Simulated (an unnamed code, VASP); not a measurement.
**Cross-check of TiFe between VASP and the unnamed code**

Aim: how closely do two programs agree when they are given the same cell, functional and k mesh? The cell is taken from a series of VASP runs on this material, whose earlier steps may have relaxed, scaled or displaced it; both programs get it as it stands.

Calculated with the unnamed code; plane waves, with VASP 6.6.1 beside it; relaxation of cell and atoms at PBEsol with D3(BJ).

### 1. The starting structure

It takes space group Pm-3m (No. 221, cubic). Conventional cell: a = 2.880 Å, b = 2.880 Å, c = 2.880 Å, α = 90.00°, β = 90.00°, γ = 90.00°. Nearest to Fe lie 8 Ti at 2.49 Å. Nearest to Ti lie 8 Fe at 2.49 Å. Farther neighbours are not listed.

### 2. VASP: relaxation of cell and atoms, PBEsol with D3(BJ)

The relaxed volume is the usual yardstick between codes: its relative difference is about their pressure difference at one cell divided by the bulk modulus.

Lines of VASP's logs that name or quote its potential files are left out.

Contents of INCAR:

```
SYSTEM = TiFe
PREC = Accurate
ENCUT = 450
EDIFF = 1E-06
NELM = 100
ISMEAR = 1
SIGMA = 0.1
LREAL = .FALSE.
ALGO = Normal
GGA = PS
IVDW = 12
ISPIN = 2
MAGMOM = 3 1
LMAXMIX = 4
LORBIT = 11
LWAVE = .FALSE.
LCHARG = .FALSE.
KPAR = 2
IBRION = 2
NSW = 50
ISIF = 3
EDIFFG = -0.01
```

Contents of POSCAR:

```
TiFe
1.0
    2.8803292115      0.0000000000      0.0000000000
    0.0000000000      2.8803292115      0.0000000000
    0.0000000000      0.0000000000      2.8803292115
Fe Ti
1 1
Direct
    0.0000000000      0.0000000000      0.0000000000
    0.5000000000      0.5000000000      0.5000000000
```

Contents of KPOINTS:

```
Automatic mesh
0
Gamma
10 10 10
0 0 0
```

PAW data sets: Fe and Ti_sv (PBE family, release 64).

On the command line:

```sh
> mpirun -np 2 vasp_std
```

Numbers of over 12 decimals in the logs are rounded to 6 here.

The program printed:

```text
[banner, memory and clock lines left out]
running    2 mpi-ranks, on    1 nodes
 distrk:  each k-point on    1 cores,    2 groups
 distr:  one band on    1 cores,    1 groups

 POSCAR found type information on POSCAR FeTi
 POSCAR found :  2 types and       2 ions
|                                                                             |
|               ----> ADVICE to this user running VASP <----                  |
|                                                                             |
|     You enforced a specific xc type in the INCAR file but a different       |
|     [... a line on the potential file left out ...]
|     I HOPE YOU KNOW WHAT YOU ARE DOING!                                     |
|                                                                             |

 LDA part: xc-table for (Slater+PW92), standard interpolation
 POSCAR, INCAR and KPOINTS ok, starting setup
 FFT: planning ... GRIDC
 FFT: planning ... GRID_SOFT
 FFT: planning ... GRID
 WAVECAR not read
 entering main loop
       N       E                     dE             d eps       ncg     rms          rms(c)
DAV:   1     0.146996367995E+03    0.14700E+03   -0.96329E+03  3648   0.150E+03
DAV:   2    -0.684979687178E+01   -0.15385E+03   -0.14912E+03  3824   0.355E+02
DAV:   3    -0.189463010920E+02   -0.12097E+02   -0.11949E+02  5832   0.936E+01
DAV:   4    -0.193806395073E+02   -0.43434E+00   -0.43332E+00  4120   0.144E+01
DAV:   5    -0.193966229125E+02   -0.15983E-01   -0.15981E-01  5064   0.263E+00    0.213E+01
DAV:   6    -0.208290862771E+02   -0.14325E+01   -0.24310E+01  3640   0.662E+01    0.166E+01
DAV:   7    -0.191497943557E+02    0.16793E+01   -0.23922E+01  4688   0.544E+01    0.127E+01
DAV:   8    -0.182092177113E+02    0.94058E+00   -0.43410E+00  4768   0.227E+01    0.329E+00
DAV:   9    -0.181884805487E+02    0.20737E-01   -0.14549E-01  4488   0.397E+00    0.203E+00
DAV:  10    -0.181950694376E+02   -0.65889E-02   -0.12308E-01  4688   0.348E+00    0.945E-01
DAV:  11    -0.181921950315E+02    0.28744E-02   -0.13584E-02  4416   0.140E+00    0.256E-01
DAV:  12    -0.181925101800E+02   -0.31515E-03   -0.16863E-03  4464   0.475E-01    0.111E-01
DAV:  13    -0.181924500643E+02    0.60116E-04   -0.18219E-04  4928   0.153E-01    0.590E-02
DAV:  14    -0.181924343899E+02    0.15674E-04   -0.16644E-05  4400   0.390E-02    0.299E-02
DAV:  15    -0.181924304992E+02    0.38906E-05   -0.16081E-05  4216   0.393E-02    0.159E-02
DAV:  16    -0.181924302187E+02    0.28051E-06   -0.21133E-06  2048   0.146E-02
   1 F= -.19303916E+02 E0= -.19303756E+02  d E =-.193039E+02  mag=    -0.0004
 curvature:   0.00 expect dE= 0.000E+00 dE for cont linesearch  0.000E+00
 trial: gam= 0.00000 g(F)=  0.000E+00 g(S)=  0.670E-04 ort = 0.000E+00 (trialstep = 0.100E+01)
 search vector abs. value=  0.670E-04
 bond charge predicted
       N       E                     dE             d eps       ncg     rms          rms(c)
DAV:   1    -0.181910880735E+02    0.13424E-02   -0.27369E-02  3664   0.240E+00    0.319E-01
DAV:   2    -0.181912137483E+02   -0.12567E-03   -0.11623E-02  4120   0.142E+00    0.428E-01
DAV:   3    -0.181901810865E+02    0.10327E-02   -0.90677E-03  5136   0.110E+00    0.190E-01
DAV:   4    -0.181899238051E+02    0.25728E-03   -0.80462E-04  4856   0.301E-01    0.323E-02
DAV:   5    -0.181899394307E+02   -0.15626E-04   -0.46475E-05  5248   0.400E-02    0.275E-02
DAV:   6    -0.181899517323E+02   -0.12302E-04   -0.22480E-05  5832   0.267E-02    0.174E-02
DAV:   7    -0.181899565782E+02   -0.48459E-05   -0.12460E-05  4712   0.265E-02    0.375E-03
DAV:   8    -0.181899566415E+02   -0.63285E-07   -0.16023E-06  3072   0.831E-03
   2 F= -.19303912E+02 E0= -.19303756E+02  d E =0.462230E-05  mag=    -0.0000
 trial-energy change:    0.000005  1 .order    0.000001   -0.000067    0.000069
 step:   0.4928(harm=  0.4928)  dis= 0.00000  next Energy=   -19.303933 (dE=-0.165E-04)
 bond charge predicted
       N       E                     dE             d eps       ncg     rms          rms(c)
DAV:   1    -0.181915251892E+02   -0.15686E-02   -0.70321E-03  3664   0.122E+00    0.161E-01
DAV:   2    -0.181915493742E+02   -0.24185E-04   -0.29620E-03  4128   0.714E-01    0.212E-01
DAV:   3    -0.181912945301E+02    0.25484E-03   -0.23277E-03  5128   0.556E-01    0.977E-02
DAV:   4    -0.181912260220E+02    0.68508E-04   -0.21585E-04  4808   0.156E-01    0.150E-02
DAV:   5    -0.181912297188E+02   -0.36967E-05   -0.11616E-05  5184   0.217E-02    0.140E-02
DAV:   6    -0.181912324270E+02   -0.27083E-05   -0.64581E-06  5224   0.140E-02    0.813E-03
DAV:   7    -0.181912331726E+02   -0.74555E-06   -0.27373E-06  3712   0.131E-02
   3 F= -.19303935E+02 E0= -.19303776E+02  d E =-.188465E-04  mag=    -0.0000
 curvature:  -0.25 expect dE=-0.849E-06 dE for cont linesearch -0.849E-06
 trial: gam= 0.00000 g(F)=  0.151E-63 g(S)=  0.344E-05 ort =-0.152E-04 (trialstep = 0.899E+00)
 search vector abs. value=  0.344E-05
 reached required accuracy - stopping structural energy minimisation
```

Hardware: 2 MPI ranks of Intel Xeon 6975P-C (Granite Rapids), shared host.

From OUTCAR (step 2):

```text
ion  position               nearest neighbor table
   1  0.000  0.000  0.000-   2 2.49   2 2.49   2 2.49   2 2.49   2 2.49   2 2.49   2 2.49   2 2.49

  LATTYP: Found a simple cubic cell.
 ALAT       =     2.8803292115

 Subroutine GETGRP returns: Found 48 space group operations
 (whereof 48 operations were pure point group operations)

The static configuration has the point symmetry O_h .

 Found     56 irreducible k-points:

   k-points           NKPTS =     56   k-points in BZ     NKDIM =     56   number of bands    NBANDS=     16

   dimension x,y,z NGX =    20 NGY =   20 NGZ =   20
   dimension x,y,z NGXF=    40 NGYF=   40 NGZF=   40

   ENCUT  =  450.0 eV  33.07 Ry    5.75 a.u.   4.98  4.98  4.98*2*pi/ulx,y,z

   NELECT =      20.0000    total number of electrons

 k-points in reciprocal lattice and weights: Automatic mesh
   0.00000000  0.00000000  0.00000000       0.001
   0.10000000  0.00000000  0.00000000       0.006
   0.20000000  0.00000000  0.00000000       0.006
   0.30000000  0.00000000  0.00000000       0.006
   0.40000000  0.00000000  0.00000000       0.006
   0.50000000  0.00000000  0.00000000       0.003
   0.10000000  0.10000000  0.00000000       0.012
   0.20000000  0.10000000  0.00000000       0.024
   0.30000000  0.10000000  0.00000000       0.024
[...]
0.50000000  0.50000000  0.40000000       0.006
   0.50000000  0.50000000  0.50000000       0.001

 Edisp (eV)   -1.11396

 average (electrostatic) potential at core
       1 -39.8617       2 -71.1940

 E-fermi :   9.2244

 spin component 1
 k-point     1 :       0.0000    0.0000    0.0000
  band No.  band energies     occupation
    ...
      6       5.0271      1.00000
      7       5.0271      1.00000
      8       8.1194      1.00000
      9       8.1194      1.00000
     10       8.1194      1.00000
     11      10.5840     -0.00000
     12      10.5840     -0.00000
     13      12.7458      0.00000
     14      12.7458      0.00000
     15      12.7458      0.00000
    ...

 k-point     2 :       0.1000    0.0000    0.0000
  band No.  band energies     occupation
    ...
      6       5.1340      1.00000
      7       5.1509      1.00000
      8       8.1036      1.00000
      9       8.1036      1.00000
     10       8.1691      1.00000
     11      10.4437     -0.00000
     12      10.6377     -0.00000
     13      12.4169      0.00000
     14      12.4169      0.00000
     15      12.6810      0.00000
    ...

 k-point     3 :       0.2000    0.0000    0.0000
  band No.  band energies     occupation
    ...
      6       5.4456      1.00000
      7       5.4666      1.00000
      8       8.0705      1.00000
      9       8.0705      1.00000
     10       8.3065      1.00000
     11      10.0426     -0.00000
     12      10.7527     -0.00000
     13      11.6869      0.00000
     14      11.6869      0.00000
     15      12.5043      0.00000
    ...

 k-point     4 :       0.3000    0.0000    0.0000
  band No.  band energies     occupation
    ...
      6       5.8043      1.00000
      7       5.9284      1.00000
      8       8.0504      1.00000
      9       8.0504      1.00000
     10       8.4936      1.00000
     11       9.4446     -0.00395
     12      10.7619     -0.00000
     13      10.9309     -0.00000
     14      10.9309     -0.00000
     15      12.2684      0.00000
    ...

 k-point     5 :       0.4000    0.0000    0.0000
  band No.  band energies     occupation
    ...
      7       6.4926      1.00000
      8       8.0587      1.00000
      9       8.0587      1.00000
     10       8.6636      1.00000
     11       8.7842      1.00000
     12      10.3781     -0.00000
     13      10.3781     -0.00000
     14      10.4669     -0.00000
     15      12.0587      0.00000
     16      14.1767      0.00000

 k-point     6 :       0.5000    0.0000    0.0000
  band No.  band energies     occupation
    ...
      7       6.8241      1.00000
      8       8.0704      1.00000
      9       8.0704      1.00000
     10       8.4152      1.00000
     11       8.7344      1.00000
     12      10.1731     -0.00000
     13      10.1731     -0.00000
     14      10.2206     -0.00000
     15      11.9730      0.00000
     16      13.9516      0.00000

 Edisp (eV)   -1.11270

  Total       0.00690     0.00690     0.00690    -0.00000     0.00000     0.00000
  in kB       0.46305     0.46305     0.46305    -0.00000     0.00000     0.00000
  external pressure =        0.46 kB  Pullay stress =        0.00 kB

  energy-cutoff  :      450.00
  volume of cell :       23.87
      direct lattice vectors                 reciprocal lattice vectors
     2.879287042  0.000000000  0.000000000     0.347308200  0.000000000 -0.000000000
    -0.000000000  2.879287042 -0.000000000     0.000000000  0.347308200 -0.000000000
     0.000000000  0.000000000  2.879287042     0.000000000  0.000000000  0.347308200

 POSITION                                       TOTAL-FORCE (eV/Angst)
 -----------------------------------------------------------------------------------
      0.00000      0.00000      0.00000         0.000000      0.000000      0.000000
      1.43964      1.43964      1.43964        -0.000000     -0.000000      0.000000
 -----------------------------------------------------------------------------------
    total drift:                               -0.000000      0.000000      0.000000

  FREE ENERGIE OF THE ION-ELECTRON SYSTEM (eV)
  ---------------------------------------------------
  free  energy   TOTEN  =       -19.3039351484 eV

  energy  without entropy=      -19.3034581060  energy(sigma->0) =      -19.30377613

 reached required accuracy - stopping structural energy minimisation

 total charge
# of ion       s       p       d       tot
------------------------------------------
    1        0.546   0.540   6.450   7.536
    2        2.285   6.232   1.984  10.501
--------------------------------------------------
tot          2.831   6.772   8.434  18.037

 magnetization (x)
# of ion       s       p       d       tot
------------------------------------------
    1       -0.000   0.000  -0.000  -0.000
    2        0.000   0.000   0.000   0.000
--------------------------------------------------
tot         -0.000   0.000  -0.000  -0.000

[... 1 further part left out ...]
```

The moments of VASP's start collapse, so its state is non-magnetic.

(Continued in part 2 of 2.)

[Lines on the potential files, build, host, timing and source positions are cut from VASP's logs without a mark.]

[Logs are printed without paths, hosts, clocks, repeated set-up lines and the standing remarks that a program may print on its own settings, such as how far it seeks lower states.]

[Hosts, paths, dates, database ids (printed as entryN), source tags and the programs' standing remarks are cut or masked in the printed files.]
